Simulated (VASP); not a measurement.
# LuTl3 in VASP: a series of runs

Runs on LuTl3. Level: PBEsol. Tasks: electric field gradients.

All numbers are computed with VASP 6.6.1; they aren't measurements. Logs are shortened: lines on timing, memory, paths and dates and some standing lists are left out, and cuts for length are marked.

**1. The cell of the first run**

The structure is tetragonal, space group P4/mmm (No. 123). Conventional cell: a = 4.653 Å, b = 4.653 Å, c = 4.560 Å, α = 90.00°, β = 90.00°, γ = 90.00°. Within 4.3 Å of Lu (site symmetry 4/mmm) lie 12 Tl at 3.26 to 3.29 Å. Within 4.3 Å of Tl (site symmetry mmm) lie 4 Lu at 3.26 Å and 8 Tl at 3.26 to 3.29 Å. Within 4.3 Å of Tl (site symmetry 4/mmm) lie 8 Tl at 3.26 Å and 4 Lu at 3.29 Å.

**2. Electric field gradients, PBEsol (zz strain of -2 %)**

Input file INCAR:

```
ALGO = Normal
EDIFF = 1E-8
ENCUT = 520
GGA = PS
ISIF = 2
ISMEAR = -1
LASPH = True
LCHARG = False
LEFG = True
LREAL = False
LWAVE = False
NBANDS = 40
NELM = 60
PREC = Accurate
SIGMA = 0.08
```

Input file KPOINTS:

```
k-points
0
Gamma
  7 7 7
```

Input file POSCAR:

```
LuTl3
1.0
    4.6530000000      0.0000000000      0.0000000000
    0.0000000000      4.6530000000      0.0000000000
    0.0000000000      0.0000000000      4.5599400000
Lu Tl
1 3
Direct
    0.0000000000      0.0000000000      0.0000000000
    0.0000000000      0.5000000000      0.5000000000
    0.5000000000      0.0000000000      0.5000000000
    0.5000000000      0.5000000000      0.0000000000
```

Potentials or basis: VASP PAW PBE potentials, release 64 (Lu, Tl_d).

Started as:

```sh
$ cat potpaw_PBE.64/Lu/POTCAR potpaw_PBE.64/Tl_d/POTCAR > POTCAR
$ mpirun -np 1 vasp_std > vasp.out
```

OUTCAR:

```text
EDIFF = 1E-8
   ENCUT = 520
   GGA = PS
   ISIF = 2
   ISMEAR = -1
   LASPH = True
   LREAL = False
   NELM = 60
   PREC = Accurate

 ion  position               nearest neighbor table
   1  0.000  0.000  0.000-   2 3.26   3 3.26   2 3.26   3 3.26   2 3.26   2 3.26   3 3.26   3 3.26
                             4 3.29   4 3.29   4 3.29   4 3.29
   2  0.000  0.500  0.500-   1 3.26   4 3.26   1 3.26   4 3.26   1 3.26   1 3.26   4 3.26   4 3.26
                             3 3.29   3 3.29   3 3.29   3 3.29
   3  0.500  0.000  0.500-   1 3.26   4 3.26   1 3.26   4 3.26   4 3.26   4 3.26   1 3.26   1 3.26
                             2 3.29   2 3.29   2 3.29   2 3.29
   4  0.500  0.500  0.000-   2 3.26   3 3.26   2 3.26   3 3.26   3 3.26   3 3.26   2 3.26   2 3.26
                             1 3.29   1 3.29   1 3.29   1 3.29

  LATTYP: Found a simple tetragonal cell.
 ALAT       =     4.6530000000
 C/A-ratio  =     0.9800000000

  Lattice vectors:

 A1 = (   4.6530000000,   0.0000000000,   0.0000000000)
 A2 = (   0.0000000000,   4.6530000000,   0.0000000000)
 A3 = (   0.0000000000,   0.0000000000,   4.5599400000)

Analysis of symmetry for initial positions (statically):
=====================================================================
 Subroutine PRICEL returns:
 Original cell was already a primitive cell.

 Routine SETGRP: Setting up the symmetry group for a
 simple tetragonal supercell.

 Subroutine GETGRP returns: Found 16 space group operations
 (whereof 16 operations were pure point group operations)
 out of a pool of 16 trial point group operations.

The static configuration has the point symmetry D_4h.

Analysis of symmetry for dynamics (positions and initial velocities):
=====================================================================
 Subroutine PRICEL returns:
 Original cell was already a primitive cell.

 Routine SETGRP: Setting up the symmetry group for a
 simple tetragonal supercell.

 Subroutine GETGRP returns: Found 16 space group operations
 (whereof 16 operations were pure point group operations)
 out of a pool of 16 trial point group operations.

The dynamic configuration has the point symmetry D_4h.

 Subroutine INISYM returns: Found 16 space group operations
 (whereof 16 operations are pure point group operations),
 and found     1 'primitive' translations

----------------------------------------------------------------------------------------

                                     Primitive cell

  volume of cell :      98.7246

  direct lattice vectors                    reciprocal lattice vectors
     4.653000000  0.000000000  0.000000000     0.214915109  0.000000000  0.000000000
     0.000000000  4.653000000  0.000000000     0.000000000  0.214915109  0.000000000
     0.000000000  0.000000000  4.559940000     0.000000000  0.000000000  0.219301131

  length of vectors
     4.653000000  4.653000000  4.559940000     0.214915109  0.214915109  0.219301131

  position of ions in fractional coordinates (direct lattice)
     0.000000000  0.000000000  0.000000000
     0.000000000  0.500000000  0.500000000
     0.500000000  0.000000000  0.500000000
     0.500000000  0.500000000  0.000000000

  ion indices of the primitive-cell ions
   primitive index   ion index
                 1           1
                 2           2
                 3           3
                 4           4

----------------------------------------------------------------------------------------

 KPOINTS: k-points

Automatic generation of k-mesh.
 Grid dimensions read from file:
 generate k-points for:    7    7    7

 Generating k-lattice:

  Cartesian coordinates                     Fractional coordinates (reciprocal lattice)
     0.030702158  0.000000000  0.000000000     0.142857143  0.000000000  0.000000000
     0.000000000  0.030702158  0.000000000     0.000000000  0.142857143  0.000000000
     0.000000000  0.000000000  0.031328733     0.000000000  0.000000000  0.142857143

  Length of vectors
     0.030702158  0.030702158  0.031328733

  Shift w.r.t. Gamma in fractional coordinates (k-lattice)
     0.000000000  0.000000000  0.000000000

 Subroutine IBZKPT returns following result:
 ===========================================

 Found     40 irreducible k-points:

 Following reciprocal coordinates:
            Coordinates               Weight
  0.000000  0.000000  0.000000      1.000000
  0.142857  0.000000  0.000000      4.000000
  0.285714  0.000000  0.000000      4.000000
  0.428571  0.000000  0.000000      4.000000
  0.142857  0.142857  0.000000      4.000000
  0.285714  0.142857  0.000000      8.000000
[... 16 lines left out ...]
  0.285714  0.000000  0.285714      8.000000
  0.428571  0.000000  0.285714      8.000000
 [... further k-points ...]
   k-points           NKPTS =     40   k-points in BZ     NKDIM =     40   number of bands    NBANDS=     40
   number of dos      NEDOS =    301   number of ions     NIONS =      4
   total plane-waves  NPLWV =  46656
   dimension x,y,z NGX =    36 NGY =   36 NGZ =   36
   dimension x,y,z NGXF=    72 NGYF=   72 NGZF=   72
   ions per type =               1   3
   NGX,Y,Z   is equivalent  to a cutoff of  12.86, 12.86, 13.12 a.u.
   NGXF,Y,Z  is equivalent  to a cutoff of  25.72, 25.72, 26.25 a.u.
 SYSTEM =  unknown system
   PREC   = accura    normal or accurate (medium, high low for compatibility)
   ISTART =      0    job   : 0-new  1-cont  2-samecut
   ICHARG =      2    charge: 1-file 2-atom 10-const
   ISPIN  =      1    spin polarized calculation?
   LNONCOLLINEAR =      F non collinear calculations
   LSORBIT =      F    spin-orbit coupling
   LASPH  =      T    aspherical Exc in radial PAW
   ENCUT  =  520.0 eV  38.22 Ry    6.18 a.u.   8.65  8.65  8.48*2*pi/ulx,y,z
   NELM   =     60;   NELMIN=  2; NELMDL= -5     # of ELM steps
   EDIFF  = 0.1E-07   stopping-criterion for ELM
   LREAL  =      F    real-space projection
   EDIFFG = 0.1E-06   stopping-criterion for IOM
   NSW    =      0    number of steps for IOM
   IBRION =     -1    ionic relax: 0-MD 1-quasi-New 2-CG
   NFREE  =      0    steps in history (QN), initial steepest desc. (CG)
   ISIF   =      2    stress and relaxation
   ISYM   =      2    0-nonsym 1-usesym 2-fastsym
   POTIM  = 0.5000    time-step for ionic-motion
   TEBEG  =    0.0;   TEEND  =   0.0 temperature during run
   PSTRESS=    0.0 pullay stress
   NELECT =      64.0000    total number of electrons
   NUPDOWN=      -1.0000    fix difference up-down
   EMIN   =  10.00;   EMAX   =-10.00  energy-range for DOS
   EFERMI =   0.00;   METHOD = LEGACY
   ISMEAR =    -1;   SIGMA  =   0.08  broadening in eV -4-tet -1-fermi 0-gaus
   EFERMI_NEDOS =   21; number of points for ismear=-14 and -15
   IALGO  =     38    algorithm
   IMIX   =      4    mixing-type and parameters
     AMIX     =   0.40;   BMIX     =  1.00
     AMIX_MAG =   1.60;   BMIX_MAG =  1.00
  volume/ion in A,a.u.               =      24.68       166.56
  Fermi-wavevector in a.u.,A,eV,Ry     =   1.416858  2.677474 27.313524  2.007487
  Thomas-Fermi vector in A             =   2.538149
   LORBIT       =      0    0 simple, 1 ext, 2 COOP (PROOUT), +10 PAW based schemes
   GGA     = PS    functional components
   LHFCALC =     F    Hartree Fock is set to
   AEXX    =    0.0000 exact exchange contribution
   IVDW    =     0    specifies the selected vdW correction
   LEPSILON=     F    determine dielectric tensor
   LRPA    =     F    only Hartree local field effects (RPA)
 non-spin polarized calculation
  energy-cutoff  :      520.00
  volume of cell :       98.72
 maximum number of plane-waves:      2677
 NGX is ok and might be reduce to    36
   NGX = 17   NGY = 17   NGZ = 17

 number of electron      63.9999999 magnetization

 Free energy of the ion-electron system (eV)
  ---------------------------------------------------
  ext. energy  EPLUGINS =         0.00000000
  ---------------------------------------------------
  free energy    TOTEN  =       -13.63564794 eV

  energy without entropy =      -13.59905064  energy(sigma->0) =      -13.61734929

 E-fermi :   6.8946     XC(G=0): -11.2628

 val. band max:        6.8219031410   @ k =   0.4286   0.0000   0.4286
 cond. band min:       6.9137182226   @ k =   0.4286   0.4286   0.0000
 fundamental gap:      0.0918150816
 Fermi energy:         6.8945746388

 k-point     1 :       0.0000    0.0000    0.0000
  band No.  band energies     occupation
      1     -49.9716      2.00000
      2     -20.6311      2.00000
      3     -20.6311      2.00000
      4     -20.6204      2.00000
      5      -5.3120      2.00000
      6      -5.2567      2.00000
[... 32 lines left out ...]
     39      11.0605      0.00000
     40      11.0606      0.00000

 k-point     2 :       0.1429    0.0000    0.0000
  band No.  band energies     occupation
      1     -49.9715      2.00000
      2     -20.6339      2.00000
      3     -20.6312      2.00000
      4     -20.6206      2.00000
      5      -5.2691      2.00000
      6      -5.2442      2.00000
[... 32 lines left out ...]
     39      11.5954      0.00000
     40      11.7220      0.00000

 k-point     3 :       0.2857    0.0000    0.0000
  band No.  band energies     occupation
      1     -49.9715      2.00000
      2     -20.6404      2.00000
      3     -20.6314      2.00000
      4     -20.6210      2.00000
      5      -5.2140      2.00000
      6      -5.1574      2.00000
[... 32 lines left out ...]
     39      11.7213      0.00000
     40      11.8257      0.00000

 k-point     4 :       0.4286    0.0000    0.0000
  band No.  band energies     occupation
      1     -49.9715      2.00000
      2     -20.6456      2.00000
      3     -20.6317      2.00000
      4     -20.6213      2.00000
      5      -5.1871      2.00000
      6      -5.0405      2.00000
[... 32 lines left out ...]
     39      11.2464      0.00000
     40      11.2577      0.00000
[... 772 lines left out ...]
     39      11.7437      0.00000
     40      11.8575      0.00000

 k-point    23 :       0.2857    0.0000    0.2857
  band No.  band energies     occupation
      1     -49.9714      2.00000
      2     -20.6394      2.00000
      3     -20.6318      2.00000
      4     -20.6307      2.00000
      5      -5.1021      2.00000
      6      -5.0839      2.00000
[... 32 lines left out ...]
     39      11.7574      0.00000
     40      12.3284      0.00000

 k-point    24 :       0.4286    0.0000    0.2857
  band No.  band energies     occupation
      1     -49.9714      2.00000
      2     -20.6436      2.00000
      3     -20.6320      2.00000
      4     -20.6303      2.00000
      5      -5.0437      2.00000
      6      -5.0127      2.00000
[... 32 lines left out ...]
     39      11.6607      0.00000
     40      12.2724      0.00000

 [... further k-points ...]

------------------------ aborting loop because EDIFF is reached ----------------------------------------

  FORCE on cell =-STRESS in cart. coord.  units (eV):
  Direction    XX          YY          ZZ          XY          YZ          ZX
  --------------------------------------------------------------------------------------
  -------------------------------------------------------------------------------------
  Total        0.4561028      0.4561028      0.6820884      0.0000000      0.0000000      0.0000000
  in kB        7.4019831      7.4019831     11.0694492      0.0000000      0.0000000      0.0000000
  external PRESSURE =       8.6244718 kB  Pullay stress =       0.0000000 kB

 VOLUME and BASIS-vectors are now :
 -----------------------------------------------------------------------------
  energy-cutoff  :      520.00
  volume of cell :       98.72
      direct lattice vectors                 reciprocal lattice vectors
     4.653000000  0.000000000  0.000000000     0.214915109  0.000000000  0.000000000
     0.000000000  4.653000000  0.000000000     0.000000000  0.214915109  0.000000000
     0.000000000  0.000000000  4.559940000     0.000000000  0.000000000  0.219301131

 POSITION                                       TOTAL-FORCE (eV/Angst)
 -----------------------------------------------------------------------------------
      0.00000      0.00000      0.00000         0.000000      0.000000      0.000000
      0.00000      2.32650      2.27997         0.000000      0.000000      0.000000
      2.32650      0.00000      2.27997         0.000000      0.000000      0.000000
      2.32650      2.32650      0.00000         0.000000      0.000000      0.000000
 -----------------------------------------------------------------------------------
    total drift:                                0.000000      0.000000      0.000000

  FREE ENERGIE OF THE ION-ELECTRON SYSTEM (eV)
  ---------------------------------------------------
  free  energy   TOTEN  =       -13.6356479395 eV

  energy  without entropy=      -13.5990506391  energy(sigma->0) =      -13.61734929

 Electric field gradients (V/A^2)
---------------------------------------------------------------------
 ion       V_xx      V_yy      V_zz      V_xy      V_xz      V_yz
---------------------------------------------------------------------
   1       6.093     6.093   -12.187    -0.000     0.000    -0.000
   2     265.305  -134.558  -130.747     0.000    -0.000    -0.000
   3    -134.558   265.305  -130.747    -0.000    -0.000     0.000
   4    -122.809  -122.809   245.619     0.000     0.000    -0.000
---------------------------------------------------------------------

 Electric field gradients after diagonalization (V/A^2)
 (convention: |V_zz| > |V_xx| > |V_yy|)
----------------------------------------------------------------------
 ion       V_xx      V_yy      V_zz     asymmetry (V_yy - V_xx)/ V_zz
----------------------------------------------------------------------
   1       6.093     6.093   -12.187       0.000
   2    -134.558  -130.747   265.305       0.014
   3    -134.558  -130.747   265.305       0.014
   4    -122.809  -122.809   245.619       0.000
----------------------------------------------------------------------

           NMR quadrupolar parameters

 Cq : quadrupolar parameter    Cq=e*Q*V_zz/h
 eta: asymmetry parameters     (V_yy - V_xx)/ V_zz
 Q  : nuclear electric quadrupole moment in mb (millibarn)
----------------------------------------------------------------------
 ion       Cq(MHz)       eta       Q (mb)
----------------------------------------------------------------------
   1      -0.029       0.000       1.000
   2       0.642       0.014       1.000
   3       0.642       0.014       1.000
   4       0.594       0.000       1.000
----------------------------------------------------------------------
```

Run time: 2.7 min. Hardware: 1 thread of Intel Xeon 8259CL, shared host; peak memory 0.3 GiB.

What came out:

- Free energy: -13.6356 eV
- Pressure: 0.9 GPa
- Band gap on the k mesh: zero (bands 32 and 33 overlap by 2.62 eV)
- Largest electric field gradient by atom: Lu -12.2; Tl +265.3, +245.6 (each value once) V/Å²

Electric field gradients, principal values (V/Å²):
```csv
atom,least,middle,greatest (by size)
1 Lu,6.093,6.093,-12.187
2 Tl,-130.747,-134.558,265.305
3 Tl,-130.747,-134.558,265.305
4 Tl,-122.809,-122.809,245.619
```

Caveat: the cell differs from its parent crystal (zz strain of -2 %); without QUAD_EFG the Cq values of the log hold for a quadrupole moment of 1 mb, not for the nuclei; the PAW data sets were made with another functional, which shifts forces and pressure a little; spin-orbit coupling is left out, which moves the levels of the heavy elements.

(Continued in part 2 of 3.)
